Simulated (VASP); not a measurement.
## AlP: GW quasiparticle gap

Aim: the quasiparticle gap of AlP, and what it costs to get it. The cell is of the zinc-blende type, one of the forms listed for this formula. The start is a computed cell from the Materials Project.

Method: PBE; plane waves and PAW (Al_GW, P_GW), in the first sound run; inputs show where later runs differ, in VASP 6.6.1.

## (1) The structure

It takes space group F-43m (No. 216, cubic). Conventional cell: a = 5.473 Å, b = 5.473 Å, c = 5.473 Å, α = 90.00°, β = 90.00°, γ = 90.00°. Al has 4 P at 2.37 Å nearest. Nearest to P lie 4 Al at 2.37 Å. Farther neighbours are not listed.

## (2) Ground state, k-mesh 4×4×4

The orbitals come from a self-consistent PBE run with a tight EDIFF and a narrow smearing. KPOINTS_OPT adds the bands along a path, which shows whether the mesh holds the band edges.

INCAR

```
SYSTEM = AlP
PREC = Accurate
ENCUT = 300
EDIFF = 1E-08
NELM = 100
ISMEAR = 0
SIGMA = 0.01
LREAL = .FALSE.
ALGO = Normal
GGA = PE
NBANDS = 10
LORBIT = 11
LWAVE = .TRUE.
LCHARG = .FALSE.
KPAR = 8
```

POSCAR

```
AlP
1.0
    0.0000000000      2.7364837130      2.7364837130
    2.7364837130      0.0000000000      2.7364837130
    2.7364837130      2.7364837130      0.0000000000
Al P
1 1
Direct
    0.0000000000      0.0000000000      0.0000000000
    0.7500000000      0.7500000000      0.7500000000
```

KPOINTS

```
Automatic mesh
0
Gamma
4 4 4
0 0 0
```

KPOINTS_OPT

```
Line mode
12
Line-mode
Reciprocal
  0.00000000   0.00000000   0.00000000 GAMMA
  0.50000000   0.00000000   0.50000000 X

  0.50000000   0.00000000   0.50000000 X
  0.50000000   0.25000000   0.75000000 W

  0.50000000   0.25000000   0.75000000 W
  0.37500000   0.37500000   0.75000000 K

  0.37500000   0.37500000   0.75000000 K
  0.00000000   0.00000000   0.00000000 GAMMA

  0.00000000   0.00000000   0.00000000 GAMMA
  0.50000000   0.50000000   0.50000000 L

  0.50000000   0.50000000   0.50000000 L
  0.62500000   0.25000000   0.62500000 U

  0.62500000   0.25000000   0.62500000 U
  0.50000000   0.25000000   0.75000000 W

  0.50000000   0.25000000   0.75000000 W
  0.50000000   0.50000000   0.50000000 L

  0.50000000   0.50000000   0.50000000 L
  0.37500000   0.37500000   0.75000000 K

  0.62500000   0.25000000   0.62500000 U
  0.50000000   0.00000000   0.50000000 X
```

Potentials, in the order of the species: Al_GW and P_GW (PBE family, release 64).

Started as:

```
mpirun -np 8 vasp_std
```

What it wrote:

```text
[banner, memory and clock lines left out]
running    8 mpi-ranks, on    1 nodes
 distrk:  each k-point on    1 cores,    8 groups
 distr:  one band on    1 cores,    1 groups

 POSCAR found type information on POSCAR AlP
 POSCAR found :  2 types and       2 ions
|                                                                             |
|           W    W    AA    RRRRR   N    N  II  N    N   GGGG   !!!           |
|           W    W   A  A   R    R  NN   N  II  NN   N  G    G  !!!           |
|           W    W  A    A  R    R  N N  N  II  N N  N  G       !!!           |
|           W WW W  AAAAAA  RRRRR   N  N N  II  N  N N  G  GGG   !            |
|           WW  WW  A    A  R   R   N   NN  II  N   NN  G    G                |
|           W    W  A    A  R    R  N    N  II  N    N   GGGG   !!!           |
|                                                                             |
|     For optimal performance we recommend to set                             |
|       NCORE = 2 up to number-of-cores-per-socket                            |
|     NCORE specifies how many cores store one orbital (NPAR=cpu/NCORE).      |
|     This setting can greatly improve the performance of VASP for DFT.       |
|     The default, NCORE=1 might be grossly inefficient on modern             |
|     multi-core architectures or massively parallel machines. Do your        |
|     Unfortunately you need to use the default for GW and RPA                |
|     calculations (for HF NCORE is supported but not extensively tested      |
|     yet).                                                                   |
|                                                                             |

 LDA part: xc-table for (Slater+PW92), standard interpolation
 POSCAR, INCAR and KPOINTS ok, starting setup
 FFT: planning ... GRIDC
 FFT: planning ... GRID_SOFT
 FFT: planning ... GRID
 WAVECAR not read
 entering main loop
       N       E                     dE             d eps       ncg     rms          rms(c)
DAV:   1     0.687347970195E+01    0.68735E+01   -0.27977E+03   160   0.483E+02
DAV:   2    -0.982735202756E+01   -0.16701E+02   -0.16202E+02   226   0.883E+01
DAV:   3    -0.106404899227E+02   -0.81314E+00   -0.81204E+00   222   0.202E+01
DAV:   4    -0.106566251425E+02   -0.16135E-01   -0.16123E-01   216   0.281E+00
DAV:   5    -0.106578491980E+02   -0.12241E-02   -0.12240E-02   232   0.630E-01    0.325E+00
DAV:   6    -0.103276754033E+02    0.33017E+00   -0.68116E-01   192   0.337E+00    0.170E+00
DAV:   7    -0.102799143426E+02    0.47761E-01   -0.23938E-01   214   0.218E+00    0.613E-01
DAV:   8    -0.102804412505E+02   -0.52691E-03   -0.15326E-02   192   0.702E-01    0.672E-02
DAV:   9    -0.102806610384E+02   -0.21979E-03   -0.99090E-04   206   0.191E-01    0.320E-02
DAV:  10    -0.102807533840E+02   -0.92346E-04   -0.14209E-04   202   0.707E-02    0.703E-03
DAV:  11    -0.102807588603E+02   -0.54763E-05   -0.35059E-05   210   0.304E-02    0.557E-03
DAV:  12    -0.102807586440E+02    0.21635E-06   -0.65221E-06   216   0.122E-02    0.389E-04
DAV:  13    -0.102807586401E+02    0.38466E-08   -0.21936E-07   198   0.308E-03    0.209E-04
DAV:  14    -0.102807585785E+02    0.61657E-07   -0.11532E-08   214   0.725E-04    0.117E-04
DAV:  15    -0.102807585693E+02    0.91396E-08   -0.24587E-09   120   0.245E-04
   1 F= -.10280759E+02 E0= -.10280759E+02  d E =-.136436E-12
 Start KPOINTS_OPT (optional k-point list driver)
k-point batch [1-8\120]
       N       E                     dE             ncg
DAV:   1     0.190751805259E+03   -0.41422E+03      160
DAV:   2     0.243231520024E+02   -0.16643E+03      262
DAV:   3     0.193937920523E+02   -0.49294E+01      208
DAV:   4     0.193496926749E+02   -0.44099E-01      208
DAV:   5     0.193489923711E+02   -0.70030E-03      216
DAV:   6     0.193489823667E+02   -0.10004E-04      218
DAV:   7     0.193489822691E+02   -0.97583E-07      216
DAV:   8     0.193489822678E+02   -0.12898E-08      162
[...]
k-point batch [113-120\120]
       N       E                     dE             ncg
DAV:   1     0.764432980124E+02   -0.18793E+04      160
DAV:   2    -0.522057594570E+02   -0.12865E+03      256
DAV:   3    -0.557209497251E+02   -0.35152E+01      248
DAV:   4    -0.557502717301E+02   -0.29322E-01      288
DAV:   5    -0.557503188837E+02   -0.47154E-04      268
DAV:   6    -0.557503192325E+02   -0.34882E-06      264
DAV:   7    -0.557503192348E+02   -0.23119E-08      274
 writing wavefunctions
```

Elapsed: 5.4 s, on 8 MPI ranks of Intel Xeon Platinum 8259CL at 2.50GHz (Skylake/Cascade Lake), shared host; peak memory 1 GiB; 37 s of CPU time.

The logs omit lines about the potential files and the build; timing stands in the text.

From OUTCAR (step 2):

```text
ion  position               nearest neighbor table
   1  0.000  0.000  0.000-   2 2.37   2 2.37   2 2.37   2 2.37
   2  0.750  0.750  0.750-   1 2.37   1 2.37   1 2.37   1 2.37

  LATTYP: Found a face centered cubic cell.
 ALAT       =     5.4729674260

 Subroutine GETGRP returns: Found 24 space group operations
 (whereof 24 operations were pure point group operations)

The static configuration has the point symmetry T_d .

 Found      8 irreducible k-points:

   k-points           NKPTS =      8   k-points in BZ     NKDIM =      8   number of bands    NBANDS=     10

   dimension x,y,z NGX =    24 NGY =   24 NGZ =   24
   dimension x,y,z NGXF=    48 NGYF=   48 NGZF=   48

   ENCUT  =  300.0 eV  22.05 Ry    4.70 a.u.   5.47  5.47  5.47*2*pi/ulx,y,z

   NELECT =       8.0000    total number of electrons

 k-points in reciprocal lattice and weights: Automatic mesh
   0.00000000  0.00000000  0.00000000       0.016
   0.25000000  0.00000000  0.00000000       0.125
   0.50000000  0.00000000  0.00000000       0.062
   0.25000000  0.25000000  0.00000000       0.094
   0.50000000  0.25000000  0.00000000       0.375
  -0.25000000  0.25000000  0.00000000       0.188
   0.50000000  0.50000000  0.00000000       0.047
  -0.25000000  0.50000000  0.25000000       0.094

 average (electrostatic) potential at core
       1 -53.1700       2 -74.4128

 E-fermi :   3.8891

 k-point     1 :       0.0000    0.0000    0.0000
  band No.  band energies     occupation
      1      -7.6285      2.00000
      2       3.8428      2.00000
      3       3.8428      2.00000
      4       3.8428      2.00000
      5       7.0771      0.00000
      6       8.3691      0.00000
      7       8.3691      0.00000
      8       8.3691      0.00000
      9      12.6301      0.00000
    ...

 k-point     2 :       0.2500    0.0000    0.0000
  band No.  band energies     occupation
      1      -6.9749      2.00000
      2       0.6729      2.00000
      3       3.4009      2.00000
      4       3.4009      2.00000
      5       7.1256      0.00000
      6       8.9591      0.00000
      7       8.9591      0.00000
      8      10.7251      0.00000
      9      12.1293      0.00000
    ...

 k-point     3 :       0.5000    0.0000    0.0000
  band No.  band energies     occupation
      1      -5.9604      2.00000
      2      -1.6702      2.00000
      3       3.0804      2.00000
      4       3.0804      2.00000
      5       6.6153      0.00000
      6       8.6361      0.00000
      7       8.6361      0.00000
      8      12.0875      0.00000
      9      15.2917      0.00000
    ...

  Total        0.4595649      0.4595649      0.4595649     -0.0000000     -0.0000000      0.0000000
  in kB       17.9658935     17.9658935     17.9658935     -0.0000000     -0.0000000      0.0000000
  external PRESSURE =      17.9658935 kB  Pullay stress =       0.0000000 kB

  energy-cutoff  :      300.00
  volume of cell :       40.98
      direct lattice vectors                 reciprocal lattice vectors
     0.000000000  2.736483713  2.736483713    -0.182716235  0.182716235  0.182716235
     2.736483713  0.000000000  2.736483713     0.182716235 -0.182716235  0.182716235
     2.736483713  2.736483713  0.000000000     0.182716235  0.182716235 -0.182716235

 POSITION                                       TOTAL-FORCE (eV/Angst)
 -----------------------------------------------------------------------------------
      0.00000      0.00000      0.00000        -0.000000     -0.000000     -0.000000
      4.10473      4.10473      4.10473         0.000000      0.000000      0.000000
 -----------------------------------------------------------------------------------
    total drift:                                0.000002      0.000002      0.000002

  FREE ENERGIE OF THE ION-ELECTRON SYSTEM (eV)
  ---------------------------------------------------
  free  energy   TOTEN  =       -10.2807585693 eV

  energy  without entropy=      -10.2807585693  energy(sigma->0) =      -10.28075857

 total charge
# of ion       s       p       d       tot
------------------------------------------
    1        0.462   0.483   0.084   1.029
    2        1.100   1.822   0.033   2.956
--------------------------------------------------
tot          1.562   2.305   0.118   3.985

[... 3 further parts left out ...]
```

This step gave:

- free energy (TOTEN): -10.28 eV
- Fermi energy: 3.889 eV
- pressure: 1.797 GPa
- least gap on mesh and path: 1.573 eV
- least direct gap on mesh and path: 3.234 eV

The highest empty bands on the path are converged less tightly, to about 0.1 eV. Electronic bands along the path, in eV, zero at the valence-band top; v1 is the highest filled band, c1 the lowest empty one:

```csv
point,v3,v2,v1,c1,c2,c3,c4
Γ,0.00,0.00,0.00,3.23,4.53,4.53,4.53
0.45 of the way,-2.57,-1.14,-1.14,3.03,4.31,6.69,6.69
X,-5.30,-2.10,-2.10,1.57,2.45,11.00,11.00
0.45 of the way,-5.16,-2.57,-2.44,2.48,3.39,8.88,9.25
W,-4.92,-3.15,-2.80,4.31,5.89,6.12,6.33
0.45 of the way,-4.96,-3.29,-2.34,3.43,5.22,7.08,7.40
K,-5.02,-3.40,-1.73,2.42,5.09,8.41,8.69
0.55 of the way,-3.12,-1.68,-0.33,4.29,5.05,5.31,6.13
Γ,0.00,0.00,0.00,3.23,4.53,4.53,4.53
0.55 of the way,-3.51,-0.49,-0.49,3.20,5.11,5.11,7.21
L,-5.51,-0.76,-0.76,2.77,4.79,4.79,8.24
0.55 of the way,-5.19,-2.55,-1.24,3.20,5.50,6.20,7.68
U,-5.02,-3.40,-1.73,2.42,5.09,8.41,8.69
0.45 of the way,-4.98,-3.33,-2.19,3.17,5.18,7.32,7.69
W,-4.92,-3.15,-2.80,4.31,5.89,6.12,6.33
0.45 of the way,-5.11,-2.76,-1.61,3.95,4.61,7.13,7.51
L,-5.51,-0.76,-0.76,2.77,4.79,4.79,8.24
0.55 of the way,-5.19,-2.55,-1.24,3.20,5.50,6.20,7.68
K,-5.02,-3.40,-1.73,2.42,5.09,8.41,8.69
jump to U,-5.02,-3.40,-1.73,2.42,5.09,8.41,8.69
0.45 of the way,-5.20,-2.75,-1.98,1.99,3.32,9.76,10.10
X,-5.30,-2.10,-2.10,1.57,2.45,11.00,11.00
```

Of the projections kept (Al, P), the largest for each band there; the rest of the weight can lie on other orbitals:

```csv
point,v3,v2,v1,c1,c2,c3,c4
Γ,P 0.84,P 0.85,P 0.85,P 0.67,Al 0.68,Al 0.68,Al 0.68
X,Al 0.55,P 0.73,P 0.73,P 0.51,Al 0.61,P 0.52,P 0.52
W,Al 0.58,P 0.75,P 0.68,P 0.78,P 0.59,Al 0.52,Al 0.57
K,Al 0.56,P 0.71,P 0.74,Al 0.53,P 0.61,P 0.59,P 0.69
Γ,P 0.84,P 0.84,P 0.85,P 0.67,Al 0.68,Al 0.68,Al 0.68
L,P 0.53,P 0.79,P 0.79,Al 0.53,Al 0.58,Al 0.58,P 0.76
```

The electronic bands as a text plot (rows in eV, shown from -5.5 to 4.5 only):

```
    4.3 |+++        +++      ++ +++               ++ ++       +
    3.9 | ++ +              +  ++                +  +++
    3.5 |+  + +        +   +     + +++     ++             +
    3.1 |      +   ++     +       +   ++  +  +  +      + + +   +
    2.6 |    +  +++     +               ++    ++        +   ++  +
    2.2 |     +    +     +                                    +
    1.8 |      ++ +                                            ++
    1.4 |        +
    1.0 |
    0.6 |
    0.1 |*                      ***
   -0.3 |**                   **** ***
   -0.7 | ***               ** *   *  ******           ***
   -1.1 |  *              **    *           *         ** ***
   -1.5 |    **          *    **    *      * **      *      **
   -2.0 |   *  ***      *            *         **   * *   *   ***
   -2.4 |         **   *     *              *      * *     *    *
   -2.8 |           ***     *                *   **            *
   -3.2 |    *       *******  *               *******       * *
   -3.6 |     *              *        *                      *
   -4.0 |                   *          *
   -4.5 |      *           *
   -4.9 |       *   *******                   *******       **
   -5.3 |        ***                    ******       *******  ***
         Γ       X    W  K        Γ      L     U  W     L   K|U X
```

The cell has a gap of 1.57 eV on mesh and path.

## (3) Empty bands, k-mesh 4×4×4

The next step needs empty bands that the ground-state run didn't converge, so the Hamiltonian is diagonalised exactly for NBANDS bands, in a single step. LOPTICS writes the k-derivatives of the orbitals (WAVEDER), which give the long-wavelength limit of the screening.

INCAR

```
SYSTEM = AlP
PREC = Accurate
ENCUT = 300
ISMEAR = 0
SIGMA = 0.01
LREAL = .FALSE.
GGA = PE
NBANDS = 96
ALGO = Exact
NELM = 1
LWAVE = .TRUE.
LCHARG = .FALSE.
LOPTICS = .TRUE.
NEDOS = 1000
CSHIFT = 0.1
```

POSCAR is that of step 2.

KPOINTS is that of step 2.

Started as:

```
mpirun -np 8 vasp_std
```

What it wrote:

```text
[banner, memory and clock lines left out]
running    8 mpi-ranks, on    1 nodes
 distrk:  each k-point on    8 cores,    1 groups
 distr:  one band on    1 cores,    8 groups

 POSCAR found type information on POSCAR AlP
 POSCAR found :  2 types and       2 ions
 [... a notice as in an earlier step ...]

 LDA part: xc-table for (Slater+PW92), standard interpolation
 found WAVECAR, reading the header
  number of bands has changed, file:    10 present:    96
  trying to continue reading WAVECAR, but it might fail
 POSCAR, INCAR and KPOINTS ok, starting setup
 FFT: planning ... GRIDC
 FFT: planning ... GRID_SOFT
 FFT: planning ... GRID
 reading WAVECAR
 random initialization beyond band           10
 the WAVECAR file was read successfully
 initial charge from wavefunction
 entering main loop
       N       E                     dE             d eps       ncg     rms          rms(c)
DIA:   1    -0.102807585688E+02   -0.10281E+02    0.00000E+00     0   0.000E+00
   1 F= -.10280759E+02 E0= -.10280759E+02  d E =-.185604E-20
 writing wavefunctions
 optical routines
 imaginary and real dielectric function
 recalculating local potential from charge density
 direction            1
 direction            2
 direction            3
```

It took 2.6 s on 8 MPI ranks; peak memory 0.89 GiB; 16 s of CPU time.

OUTCAR, selected parts (step 3):

```text
The static configuration has the point symmetry T_d .

 Found      8 irreducible k-points:

   k-points           NKPTS =      8   k-points in BZ     NKDIM =      8   number of bands    NBANDS=     96

   NELECT =       8.0000    total number of electrons

 E-fermi :   3.9057

 k-point     2 :       0.2500    0.0000    0.0000
  band No.  band energies     occupation
      1      -6.9749      2.00000
      2       0.6729      2.00000
      3       3.4009      2.00000
      4       3.4009      2.00000
      5       7.1255      0.00000
      6       8.9591      0.00000
      7       8.9591      0.00000
      8      10.7251      0.00000
      9      12.1293      0.00000
    ...

 k-point     3 :       0.5000    0.0000    0.0000
  band No.  band energies     occupation
      1      -5.9604      2.00000
      2      -1.6702      2.00000
      3       3.0803      2.00000
      4       3.0803      2.00000
      5       6.6153      0.00000
      6       8.6361      0.00000
      7       8.6361      0.00000
      8      12.0875      0.00000
      9      15.2917      0.00000
    ...

  Total        0.4596554      0.4596554      0.4596554      0.0000000      0.0000000      0.0000000
  in kB       17.9694328     17.9694328     17.9694328      0.0000000      0.0000000      0.0000000
  external PRESSURE =      17.9694328 kB  Pullay stress =       0.0000000 kB

  FREE ENERGIE OF THE ION-ELECTRON SYSTEM (eV)
  ---------------------------------------------------
  free  energy   TOTEN  =       -10.2807585688 eV

  energy  without entropy=      -10.2807585688  energy(sigma->0) =      -10.28075857

 plasma frequency squared (from intraband transitions) (eV^2)
  --------------------------------------------------------------------------------------
       0.000      -0.000      -0.000
      -0.000       0.000       0.000
      -0.000       0.000       0.000

[... 11 parts as in an earlier step ...]

[... 2 further parts left out ...]
```

The gap is read on the k-mesh alone, so it is an upper bound where the band edges lie off the mesh.

A gap read on the k-mesh alone can miss the band edges.

This step gave:

* gap on the k-mesh: 1.573 eV
* least direct gap on the k-mesh: 3.234 eV

WAVECAR now holds 96 bands for 8 electrons. Its independent-particle dielectric tensor has xx, yy, zz = 12.3, 12.3, 12.3 on this mesh, which isn't tested for convergence in mesh or bands and lacks local fields.

(Part 1 of 3 ends here.)

[Lines on the potential files, build, host, timing and source positions are cut from VASP's logs without a mark.]

[Logs are printed without paths, hosts, clocks, repeated set-up lines and the standing remarks that a program may print on its own settings, such as how far it seeks lower states.]

[Hosts, paths, dates, database ids (printed as entryN), source tags and the programs' standing remarks are cut or masked in the printed files.]

[Pressures printed for these runs are not shown converged in the cutoff: they can be off by several GPa and have the wrong sign.]

[In band tables of VASP the shares of atoms and orbitals are scaled to a sum of 1 inside the atoms' spheres.]
